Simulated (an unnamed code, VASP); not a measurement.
# Cross-check of ZrS2 between VASP and the unnamed code

One calculation is typed for both programs; each brings its own data sets and cutoff. How far apart do they land?

Program: the unnamed code. Level of theory: plane waves, with VASP 6.6.1 beside it; band structure at LDA, band structure at PBE and band structure at r2SCAN. Results are calculated unless marked as measured.

## Step 1: The structure

The structure is trigonal, space group P-3m1 (No. 164). The conventional cell has a = 3.661 Å, b = 3.661 Å, c = 5.827 Å, α = 90.00°, β = 90.00°, γ = 120.00°. Zr has 6 S at 2.53 Å nearest. Nearest to S lie 3 Zr at 2.53 Å. Farther neighbours and most contacts between anions are not listed.

Coordinates:

```xyz
3
Lattice="3.6615 0.0000 0.0000 -1.8307 3.1710 0.0000 0.0000 0.0000 5.8270" Properties=species:S:1:pos:R:3 pbc="T T T"
Zr    0.0000    0.0000    0.0000
S     0.0000    2.1140    1.3863
S     1.8307    1.0570    4.4407
```

## Step 2: VASP: band structure, LDA

The same path points are solved in both programs, so levels can be compared one by one.

Lines of VASP's logs that name or quote its potential files are left out.

The input, INCAR:

```
SYSTEM = ZrS2
PREC = Accurate
ENCUT = 350
EDIFF = 1E-06
NELM = 100
ISMEAR = 0
SIGMA = 0.03
LREAL = .FALSE.
ALGO = Normal
GGA = CA
NBANDS = 25
LORBIT = 11
LWAVE = .FALSE.
LCHARG = .FALSE.
KPAR = 4
```

The input, POSCAR:

```
ZrS2
1.0
    3.6614999931      0.0000000000      0.0000000000
   -1.8307499965      3.1709520100      0.0000000000
    0.0000000000      0.0000000000      5.8270000000
Zr S
1 2
Direct
    0.0000000000      0.0000000000      0.0000000000
    0.3333333333      0.6666666667      0.2379099700
    0.6666666667      0.3333333333      0.7620900300
```

The input, KPOINTS:

```
Automatic mesh
0
Gamma
8 8 4
0 0 0
```

The input, KPOINTS_OPT:

```
Line mode
10
Line-mode
Reciprocal
  0.00000000   0.00000000   0.00000000 GAMMA
  0.50000000   0.00000000   0.00000000 M

  0.50000000   0.00000000   0.00000000 M
  0.33333333   0.33333333   0.00000000 K

  0.33333333   0.33333333   0.00000000 K
  0.00000000   0.00000000   0.00000000 GAMMA

  0.00000000   0.00000000   0.00000000 GAMMA
  0.00000000   0.00000000   0.50000000 A

  0.00000000   0.00000000   0.50000000 A
  0.50000000   0.00000000   0.50000000 L

  0.50000000   0.00000000   0.50000000 L
  0.33333333   0.33333333   0.50000000 H

  0.33333333   0.33333333   0.50000000 H
  0.00000000   0.00000000   0.50000000 A

  0.50000000   0.00000000   0.50000000 L
  0.50000000   0.00000000   0.00000000 M

  0.33333333   0.33333333   0.00000000 K
  0.33333333   0.33333333   0.50000000 H
```

The projector-augmented-wave data sets are Zr_sv and S (LDA family, release 64).

The run is started by

```console
mpirun -np 4 vasp_std
```

Numbers of over 12 decimals in the logs are rounded to 6 here.

What it wrote:

```text
[banner, memory and clock lines left out]
running    4 mpi-ranks, on    1 nodes
 distrk:  each k-point on    1 cores,    4 groups
 distr:  one band on    1 cores,    1 groups

 POSCAR found type information on POSCAR ZrS
 POSCAR found :  2 types and       3 ions
 LDA part: xc-table for (Slater(with rela. corr.)+CA(PZ))
 , standard interpolation
 POSCAR, INCAR and KPOINTS ok, starting setup
 FFT: planning ... GRIDC
 FFT: planning ... GRID_SOFT
 FFT: planning ... GRID
 WAVECAR not read
 entering main loop
       N       E                     dE             d eps       ncg     rms          rms(c)
DAV:   1     0.119598065061E+03    0.11960E+03   -0.92649E+03  1750   0.660E+02
DAV:   2    -0.184170061751E+02   -0.13802E+03   -0.13328E+03  2203   0.197E+02
DAV:   3    -0.252667011519E+02   -0.68497E+01   -0.67819E+01  2779   0.387E+01
DAV:   4    -0.253952120733E+02   -0.12851E+00   -0.12840E+00  2395   0.480E+00
DAV:   5    -0.253970938962E+02   -0.18818E-02   -0.18817E-02  2479   0.549E-01    0.175E+01
DAV:   6    -0.234469156446E+02    0.19502E+01   -0.42829E+00  1859   0.102E+01    0.815E+00
DAV:   7    -0.233539926413E+02    0.92923E-01   -0.38207E-01  2118   0.301E+00    0.385E+00
DAV:   8    -0.233482445205E+02    0.57481E-02   -0.68121E-02  2198   0.120E+00    0.644E-01
DAV:   9    -0.233462641428E+02    0.19804E-02   -0.53144E-03  2052   0.412E-01    0.401E-01
DAV:  10    -0.233461929289E+02    0.71214E-04   -0.20169E-03  2113   0.224E-01    0.207E-01
DAV:  11    -0.233461498447E+02    0.43084E-04   -0.20939E-04  2084   0.787E-02    0.501E-02
DAV:  12    -0.233461500400E+02   -0.19527E-06   -0.29614E-05  2079   0.306E-02    0.121E-02
DAV:  13    -0.233461494162E+02    0.62373E-06   -0.26767E-06  1827   0.858E-03
   1 F= -.23346149E+02 E0= -.23346149E+02  d E =-.254047E-11
 Start KPOINTS_OPT (optional k-point list driver)
k-point batch [1-35\90]
       N       E                     dE             ncg
DAV:   1    -0.291300039591E+04   -0.16902E+05     1790
DAV:   2    -0.760310804151E+04   -0.46901E+04     2147
DAV:   3    -0.783130723500E+04   -0.22820E+03     2677
DAV:   4    -0.783636243694E+04   -0.50552E+01     2346
DAV:   5    -0.783645308649E+04   -0.90650E-01     2433
DAV:   6    -0.783645485242E+04   -0.17659E-02     2428
DAV:   7    -0.783645489534E+04   -0.42924E-04     2295
DAV:   8    -0.783645489737E+04   -0.20250E-05     1636
DAV:   9    -0.783645489749E+04   -0.12514E-06     1593
[...]
k-point batch [71-90\90]
       N       E                     dE             ncg
DAV:   1     0.658434159427E+04   -0.15820E+05     1016
DAV:   2     0.404227787115E+04   -0.25421E+04     1228
DAV:   3     0.392188691261E+04   -0.12039E+03     1574
DAV:   4     0.391894349480E+04   -0.29434E+01     1333
DAV:   5     0.391889878224E+04   -0.44713E-01     1389
DAV:   6     0.391889834277E+04   -0.43947E-03     1349
DAV:   7     0.391889833239E+04   -0.10379E-04     1246
DAV:   8     0.391889833208E+04   -0.30385E-06      908
```

Parts of OUTCAR (step 2):

```text
ion  position               nearest neighbor table
   1  0.000  0.000  0.000-   2 2.53   3 2.53   2 2.53   3 2.53   3 2.53   2 2.53
   2  0.333  0.667  0.238-   1 2.53   1 2.53   1 2.53
   3  0.667  0.333  0.762-   1 2.53   1 2.53   1 2.53

  LATTYP: Found a hexagonal cell.
 ALAT       =     3.6614999931
 C/A-ratio  =     1.5914242827

 Subroutine GETGRP returns: Found 12 space group operations
 (whereof 12 operations were pure point group operations)

The static configuration has the point symmetry D_3d.

 Found     35 irreducible k-points:

   k-points           NKPTS =     35   k-points in BZ     NKDIM =     35   number of bands    NBANDS=     25

   dimension x,y,z NGX =    24 NGY =   24 NGZ =   36
   dimension x,y,z NGXF=    48 NGYF=   48 NGZF=   72

   ENCUT  =  350.0 eV  25.72 Ry    5.07 a.u.   5.59  5.59  8.89*2*pi/ulx,y,z

   NELECT =      24.0000    total number of electrons

 k-points in reciprocal lattice and weights: Automatic mesh
   0.00000000  0.00000000  0.00000000       0.004
   0.12500000  0.00000000  0.00000000       0.023
   0.25000000  0.00000000  0.00000000       0.023
   0.37500000  0.00000000  0.00000000       0.023
   0.50000000  0.00000000  0.00000000       0.012
   0.12500000  0.12500000  0.00000000       0.023
   0.25000000  0.12500000  0.00000000       0.047
   0.37500000  0.12500000  0.00000000       0.047
   0.25000000  0.25000000  0.00000000       0.023
[...]
0.25000000  0.25000000  0.50000000       0.023
   0.37500000  0.25000000  0.50000000       0.023

 average (electrostatic) potential at core
       1 -78.9238       2 -86.3900       3 -86.3900

 E-fermi :   4.7083

 k-point     1 :       0.0000    0.0000    0.0000
  band No.  band energies     occupation
    ...
      8       1.4503      2.00000
      9       1.4503      2.00000
     10       4.4016      2.00000
     11       4.4016      2.00000
     12       4.5412      2.00000
     13       5.9640      0.00000
     14       5.9640      0.00000
     15       6.9966      0.00000
     16       9.7266      0.00000
     17       9.7266      0.00000
    ...

 k-point     2 :       0.1250    0.0000    0.0000
  band No.  band energies     occupation
    ...
      8       1.3312      2.00000
      9       1.5610      2.00000
     10       3.4198      2.00000
     11       3.9612      2.00000
     12       4.5780      2.00000
     13       6.1089      0.00000
     14       6.4835      0.00000
     15       7.1513      0.00000
     16       9.1958      0.00000
     17       9.6566      0.00000
    ...

 k-point     3 :       0.2500    0.0000    0.0000
  band No.  band energies     occupation
    ...
      8       1.2530      2.00000
      9       1.7880      2.00000
     10       1.9404      2.00000
     11       3.4170      2.00000
     12       4.1568      2.00000
     13       5.9609      0.00000
     14       7.1682      0.00000
     15       7.5602      0.00000
     16       9.4708      0.00000
     17       9.7956      0.00000
    ...

  Total       -0.4975084     -0.4975084      0.5922170     -0.0000000      0.0000000     -0.0000000
  in kB      -11.7819528    -11.7819528     14.0248337     -0.0000000      0.0000000     -0.0000000
  external PRESSURE =      -3.1796906 kB  Pullay stress =       0.0000000 kB

  energy-cutoff  :      350.00
  volume of cell :       67.65
      direct lattice vectors                 reciprocal lattice vectors
     3.661499993  0.000000000  0.000000000     0.273112113  0.157681352  0.000000000
    -1.830749997  3.170952010  0.000000000     0.000000000  0.315362704  0.000000000
     0.000000000  0.000000000  5.827000000     0.000000000  0.000000000  0.171614896

 POSITION                                       TOTAL-FORCE (eV/Angst)
 -----------------------------------------------------------------------------------
      0.00000      0.00000      0.00000         0.000000      0.000000      0.000000
     -0.00000      2.11397      1.38630        -0.000000      0.000000      0.438732
      1.83075      1.05698      4.44070         0.000000     -0.000000     -0.438732
 -----------------------------------------------------------------------------------
    total drift:                               -0.000000      0.000000      0.000000

  FREE ENERGIE OF THE ION-ELECTRON SYSTEM (eV)
  ---------------------------------------------------
  free  energy   TOTEN  =       -23.3461494162 eV

  energy  without entropy=      -23.3461494162  energy(sigma->0) =      -23.34614942

 total charge
# of ion       s       p       d       tot
------------------------------------------
    1        2.180   6.029   1.512   9.721
    2        1.342   2.417   0.000   3.759
    3        1.342   2.417   0.000   3.759
--------------------------------------------------
tot          4.865  10.862   1.512  17.239

[... 3 further parts left out ...]
```

The run ends at a pressure of -0.32 GPa, with forces up to 0.44 eV/Å.

## Step 3: unnamed code: band structure, LDA

The unnamed code runs on its default PAW (the set named soft_2) files.

The same cell, functional (in two slightly different forms), mesh and smearing now go to the unnamed code, which takes its cutoff from its data sets.

The input, input.yaml:

```yaml
crystal:
  lattice:
    - [3.6614999931, 0.0, 0.0]
    - [-1.8307499965, 3.17095201, 0.0]
    - [0.0, 0.0, 5.827]
  atoms:
    - { symbol: Zr, position: [0.0, 0.0, 0.0] }
    - { symbol: S, position: [0.3333333333, 0.6666666667, 0.23790997] }
    - { symbol: S, position: [0.6666666667, 0.3333333333, 0.76209003] }
hamiltonian:
  xc: lda
  pseudopotentials: { kind: paw }
kpoints:
  mp_grid: { grid: [8, 8, 4] }
  band_path:
    path:
      - [0.0, 0.0, 0.0]
      - [0.11111, 0.0, 0.0]
      - [0.16667, 0.0, 0.0]
      - [0.33333, 0.0, 0.0]
      - [0.5, 0.0, 0.0]
      - [0.46296, 0.07407, 0.0]
      - [0.40741, 0.18519, 0.0]
      - [0.35185, 0.2963, 0.0]
      - [0.2963, 0.2963, 0.0]
      - [0.18519, 0.18519, 0.0]
      - [0.07407, 0.07407, 0.0]
      - [0.0, 0.0, 0.0]
      - [0.0, 0.0, 0.16667]
      - [0.0, 0.0, 0.33333]
      - [0.0, 0.0, 0.5]
      - [0.11111, 0.0, 0.5]
      - [0.33333, 0.0, 0.5]
      - [0.5, 0.0, 0.5]
      - [0.46296, 0.07407, 0.5]
      - [0.40741, 0.18519, 0.5]
      - [0.35185, 0.2963, 0.5]
      - [0.2963, 0.2963, 0.5]
      - [0.18519, 0.18519, 0.5]
      - [0.07407, 0.07407, 0.5]
      - [0.5, 0.0, 0.5]
      - [0.5, 0.0, 0.33333]
      - [0.5, 0.0, 0.16667]
      - [0.5, 0.0, 0.0]
      - [0.33333, 0.33333, 0.11111]
      - [0.33333, 0.33333, 0.27778]
      - [0.33333, 0.33333, 0.5]
    npoints: 1
scf:
  occupations: { method: gaussian, width: 0.03 }
  n_extra_bands: 7
output:
  forces: true
  stress: true
  eigenvalues: true
```

The run is started by

```console
dft run input.yaml --threads 2 --pin off --max-ram 4608MiB --backend cpu --events-out ev --progress --plain --runs-dir out
```

What it wrote:

```text
scf.n_extra_bands = 7 over 12 filled bands (N_el = 24.0): the run solves 19 bands
Engine: dft, aarch64-unknown-linux-gnu
Pseudopotentials: kind: paw
Pseudopotential: Zr, paw, valence charge 12, recommended cutoff 420 eV (normal), Zr.paw
Pseudopotential: S, paw, valence charge 6, recommended cutoff 420 eV (normal), S.paw
Functional definition: SPW92
  exchange = slater_x
  correlation = pw_c
Crystal: 3 atoms, lattice volume = 67.654 Å³
Basis set: ecut = 420 eV, 1327 PW (Γ)
Bands: 19, of which v1, the nominal top of the filled ones, is band 12 counted from 1 (11 counted from 0)
Symmetry: 12 space group operations
Space group: P-3m1 (ITA 164), of the structure as read, at distance tolerance 4.1e-5 Å
k-points: 35 of 256
Non-local potential: Zr, projectors of the file, l = 0: 3, l = 1: 2, l = 2: 2, l = 3: 2
Non-local potential: S, projectors of the file, l = 0: 2, l = 1: 2, l = 2: 2
PAW form: soft (Blöchl's): semilocal exchange-correlation on the pseudo side does not see the compensation charge
PAW frozen core: Zr, regenerated for the run's functional, and the local potential with it (the file was generated under x = pbe(κ = 0.804, μ = 0.219515), c = pbe(β = 0.066725))
PAW frozen core: S, regenerated for the run's functional, and the local potential with it (the file was generated under x = pbe(κ = 0.804, μ = 0.219515), c = pbe(β = 0.066725))
PAW one-centre angular grid: Zr, 590 points (default); XC on 64 Gauss nodes
PAW one-centre angular grid: S, 110 points (default); XC on 64 Gauss nodes
Initial density: superposition of atomic densities (neutral atoms: chi_scale 0, normalization atom), corrected by the library's trained network
Initial wavefunctions: pseudopotential atomic-orbital guess
Functional: x = slater, c = lda
SCF iter   1: F=—  HF=-5821.237167 eV  |F-HF|=—  |Δ(HF+E_count)|=         —  Δρ=6.68e-3  dr2=4.44e-2  ethr=1.77e-3  ⟨swp⟩=6.0  Hψ=3697  notcnv=0
preconditioner: auto → Resta (q_TF=auto, 2.296 Å⁻¹)  ε∞=4.6  [insulator: Δε(μ)=0.815 eV  Ē_g=9.478 eV  σ=0.030 eV  W_gap=1.00  n_scr=22 (ndim 8)  ℏωp=18.1 eV  f_vac=0.020  D(μ)=0.00/eV (n_scr^D=0)  ε∞_Penn≈4.6]
SCF iter   2: F=—  HF=-5821.228580 eV  |F-HF|=—  |Δ(HF+E_count)|=   8.59e-3  Δρ=2.92e-3  dr2=2.79e-3  ethr=1.85e-4  ⟨swp⟩=2.0  Hψ=1121  notcnv=0  defer=62
SCF iter   3: F=—  HF=-5821.228137 eV  |F-HF|=—  |Δ(HF+E_count)|=   4.43e-4  Δρ=1.42e-3  dr2=8.72e-4  ethr=1.16e-5  ⟨swp⟩=1.0  Hψ=601  notcnv=0  defer=63
SCF iter   4: F=—  HF=-5821.228016 eV  |F-HF|=—  |Δ(HF+E_count)|=   1.20e-4  Δρ=1.47e-4  dr2=1.83e-5  ethr=3.63e-6  ⟨swp⟩=1.9  Hψ=810  notcnv=0  defer=63
SCF iter   5: F=—  HF=-5821.228021 eV  |F-HF|=—  |Δ(HF+E_count)|=   4.20e-6  Δρ=4.53e-5  dr2=1.31e-6  ethr=7.64e-8  ⟨swp⟩=2.1  Hψ=916  notcnv=0  defer=63
SCF iter   6: F=-5821.228022 eV  HF=-5821.228022 eV  |F-HF|=1.18e-8  |Δ(HF+E_count)|=   9.90e-7  Δρ=6.19e-6  dr2=2.98e-8  ethr=4.17e-10  ⟨swp⟩=9.3  Hψ=3265  notcnv=0
SCF 1 converged in 6 iterations: F = -5821.228022 eV  dr2 = 2.98e-8
  greatest PAW one-centre occupation: 0.997 electrons in one spin orbital (limit 2), on the Zr atom at site 0 (counted from 0), in its partial waves of l = 0
NSCF: frozen V_eff on 31 k-points
SCF converged after 6 iterations
Free energy (F): -5821.228022 eV
Harris-Foulkes:  -5821.228022 eV  (|F-HF|=1.18e-8)
Internal energy: -5821.228022 eV  (E = F + TS)
E sigma→0 (E₀):  -5821.228022 eV
Fermi energy:    7.405975 eV
--- Per-component energies (eV) ---
  E_band       = -168.754378
  E_kinetic    = 549.630434
  E_local      = -1341.364027  (includes V_loc(G=0)·N_el)
  E_nonlocal   = 140.920613
  E_hartree    = 471.768746
  E_xc         = -354.360570
  E_vxc        = -367.797529  (∫ρ·V_xc dr)
  E_paw        = -3986.163066  (= ΣΔE_a)
  E_vpaw       = -93.683820  (= ΣTr[D̂ρ^β])
  E_aug_tail   = 0.000024  (compensation charges beyond the density's cutoff)
  E_ewald      = -1302.336973
  E_core_change = 0.676796  (= ΣΔE_core)
  E_smearing   = -0.000000  (= −TS)
  E_closure    = -0.000000  (closes the sum)
  Σ components = -5821.228022   (vs F -5821.228022, Δ=0.00e0)
--- Forces (eV/Å), atoms counted from 1 ---
  atom   1  Zr    -0.00000000     0.00000000     0.00000000
  atom   2  S      0.00000000     0.00000000     0.41188136
  atom   3  S     -0.00000000    -0.00000000    -0.41188136
  max |Σ_I F_I| component: 5.55e-17 eV/Å
--- Stress (GPa, compression-positive) ---
       -1.090408       0.000000      -0.000000
        0.000000      -1.090408      -0.000000
        0.000000      -0.000000       1.505048
  P = ⅓ Tr σ = -0.2253 GPa (-2.253 kbar)
--- Band table (eV; the first three rows and the last of 35) ---
  k-point 0: bands = [... 8 lower, 3.8261, 6.7762, 6.7762, 6.9183, 8.3408, 8.3408, 9.3738, 12.0915, ... 3 higher]
  k-point 1: bands = [... 8 lower, 3.8429, 6.0681, 6.7120, 6.7120, 8.3218, 8.3218, 9.6009, 12.2826, ... 3 higher]
  k-point 2: bands = [... 8 lower, 3.8602, 5.1116, 6.6494, 6.6494, 8.3022, 8.3022, 9.7058, 12.4909, ... 3 higher]
  k-point 34: bands = [... 8 lower, 4.0516, 4.6935, 5.0571, 5.4443, 8.8626, 9.8091, 9.9869, 12.1029, ... 3 higher]
```

It took 1.5 s on 2 threads of Arm Neoverse V2, shared host; peak memory 0.28 GiB; 2.8 s of CPU time.

In the SCF lines HF is the Harris–Foulkes energy and dr2 the Hartree energy of the density residual, in eV; the loop may stop once dr2 is under the threshold and the program's other checks hold. Hψ counts applications of the Hamiltonian.

## Step 4: Differences

Known differences besides the PAW data sets themselves: the two LDA forms differ slightly; the cutoff is 420 eV in the unnamed code and 350 eV in VASP; the unnamed code makes its cores anew for this functional, VASP keeps those of its LDA data sets. Total energies have different zeros and are not compared.

The two programs side by side:

| quantity | unnamed code | VASP | difference |
| --- | --- | --- | --- |
| pressure (GPa) | -0.23 | -0.32 | +0.09 |
| gap over the path points (eV) | 0.894 | 0.892 | +0.002 |

Forces (eV/Å; atoms numbered as in POSCAR):

| atom | unnamed code x, y, z | VASP x, y, z |
| --- | --- | --- |
| Zr1 | 0.000, 0.000, 0.000 | 0.000, 0.000, 0.000 |
| S2 | 0.000, 0.000, 0.412 | 0.000, 0.000, 0.439 |
| S3 | 0.000, 0.000, -0.412 | 0.000, 0.000, -0.439 |

Levels at points of the path, from each program's valence-band top (eV; 4 filled, then empty):

| k (reciprocal lattice) | unnamed code | VASP |
| --- | --- | --- |
| 0.000 0.000 0.000 | -3.13 -0.18 -0.18 -0.04 1.38 1.38 2.41 | -3.13 -0.18 -0.18 -0.04 1.38 1.38 2.41 |
| 0.111 0.000 0.000 | -3.04 -1.00 -0.55 0.00 1.52 1.81 2.54 | -3.04 -1.00 -0.55 0.00 1.52 1.82 2.54 |
| 0.167 0.000 0.000 | -2.95 -1.68 -0.83 -0.06 1.50 2.15 2.69 | -2.95 -1.68 -0.83 -0.06 1.50 2.16 2.69 |
| 0.333 0.000 0.000 | -2.98 -2.70 -1.34 -1.02 1.24 2.87 3.26 | -2.98 -2.70 -1.33 -1.02 1.24 2.87 3.26 |
| 0.500 0.000 0.000 | -2.70 -2.58 -1.88 -1.36 1.09 3.12 3.35 | -2.69 -2.59 -1.88 -1.36 1.09 3.12 3.35 |
| 0.463 0.074 0.000 | -2.55 -2.44 -1.81 -1.62 1.29 3.10 3.29 | -2.56 -2.44 -1.81 -1.61 1.29 3.10 3.30 |
| 0.407 0.185 0.000 | -2.62 -2.26 -2.25 -1.56 1.80 3.07 3.12 | -2.62 -2.26 -2.25 -1.56 1.80 3.07 3.12 |
| 0.352 0.296 0.000 | -3.38 -2.17 -2.17 -1.47 1.91 3.14 3.14 | -3.38 -2.18 -2.17 -1.47 1.92 3.14 3.14 |
| 0.296 0.296 0.000 | -3.24 -2.25 -2.17 -1.44 1.94 3.10 3.11 | -3.23 -2.25 -2.18 -1.43 1.94 3.10 3.12 |
| 0.185 0.185 0.000 | -3.33 -2.51 -1.94 -0.70 1.79 2.54 3.35 | -3.33 -2.50 -1.94 -0.70 1.79 2.55 3.35 |

The forces differ by 13 meV/Å r.m.s., which is 6.1 % of the r.m.s. force of 0.21 eV/Å (both taken over all components). Among the levels compared (up to four filled and three empty ones at each point), filled levels agree within 16 meV and empty ones within 8 meV.

## Step 5: Looking for the cause

The difference is large enough to ask for its cause, so further runs change the set-up of one program at a time, as the table lists.

| run | r.m.s. force difference (% of the r.m.s. force) |
| --- | --- |
| as above | 6.1 |
| cores kept as stored, as VASP does, whose cores stay as stored | 2.6 |
| unnamed code's larger PAW set (cutoff 580 eV) | 5.4 |
| norm-conserving potentials (cutoff 952 eV) | 4.0 |

Wall times of the further runs, in the table's order: the unnamed code 1.6 s, the unnamed code 3.5 s and the unnamed code 4 s, on 2 threads of Arm Neoverse V2, shared host.

(Continued in part 2 of 2.)

[Lines on the potential files, build, host, timing and source positions are cut from VASP's logs without a mark.]

[Logs are printed without paths, hosts, clocks, repeated set-up lines and the standing remarks that a program may print on its own settings, such as how far it seeks lower states.]

[Hosts, paths, dates, database ids (printed as entryN), source tags and the programs' standing remarks are cut or masked in the printed files.]
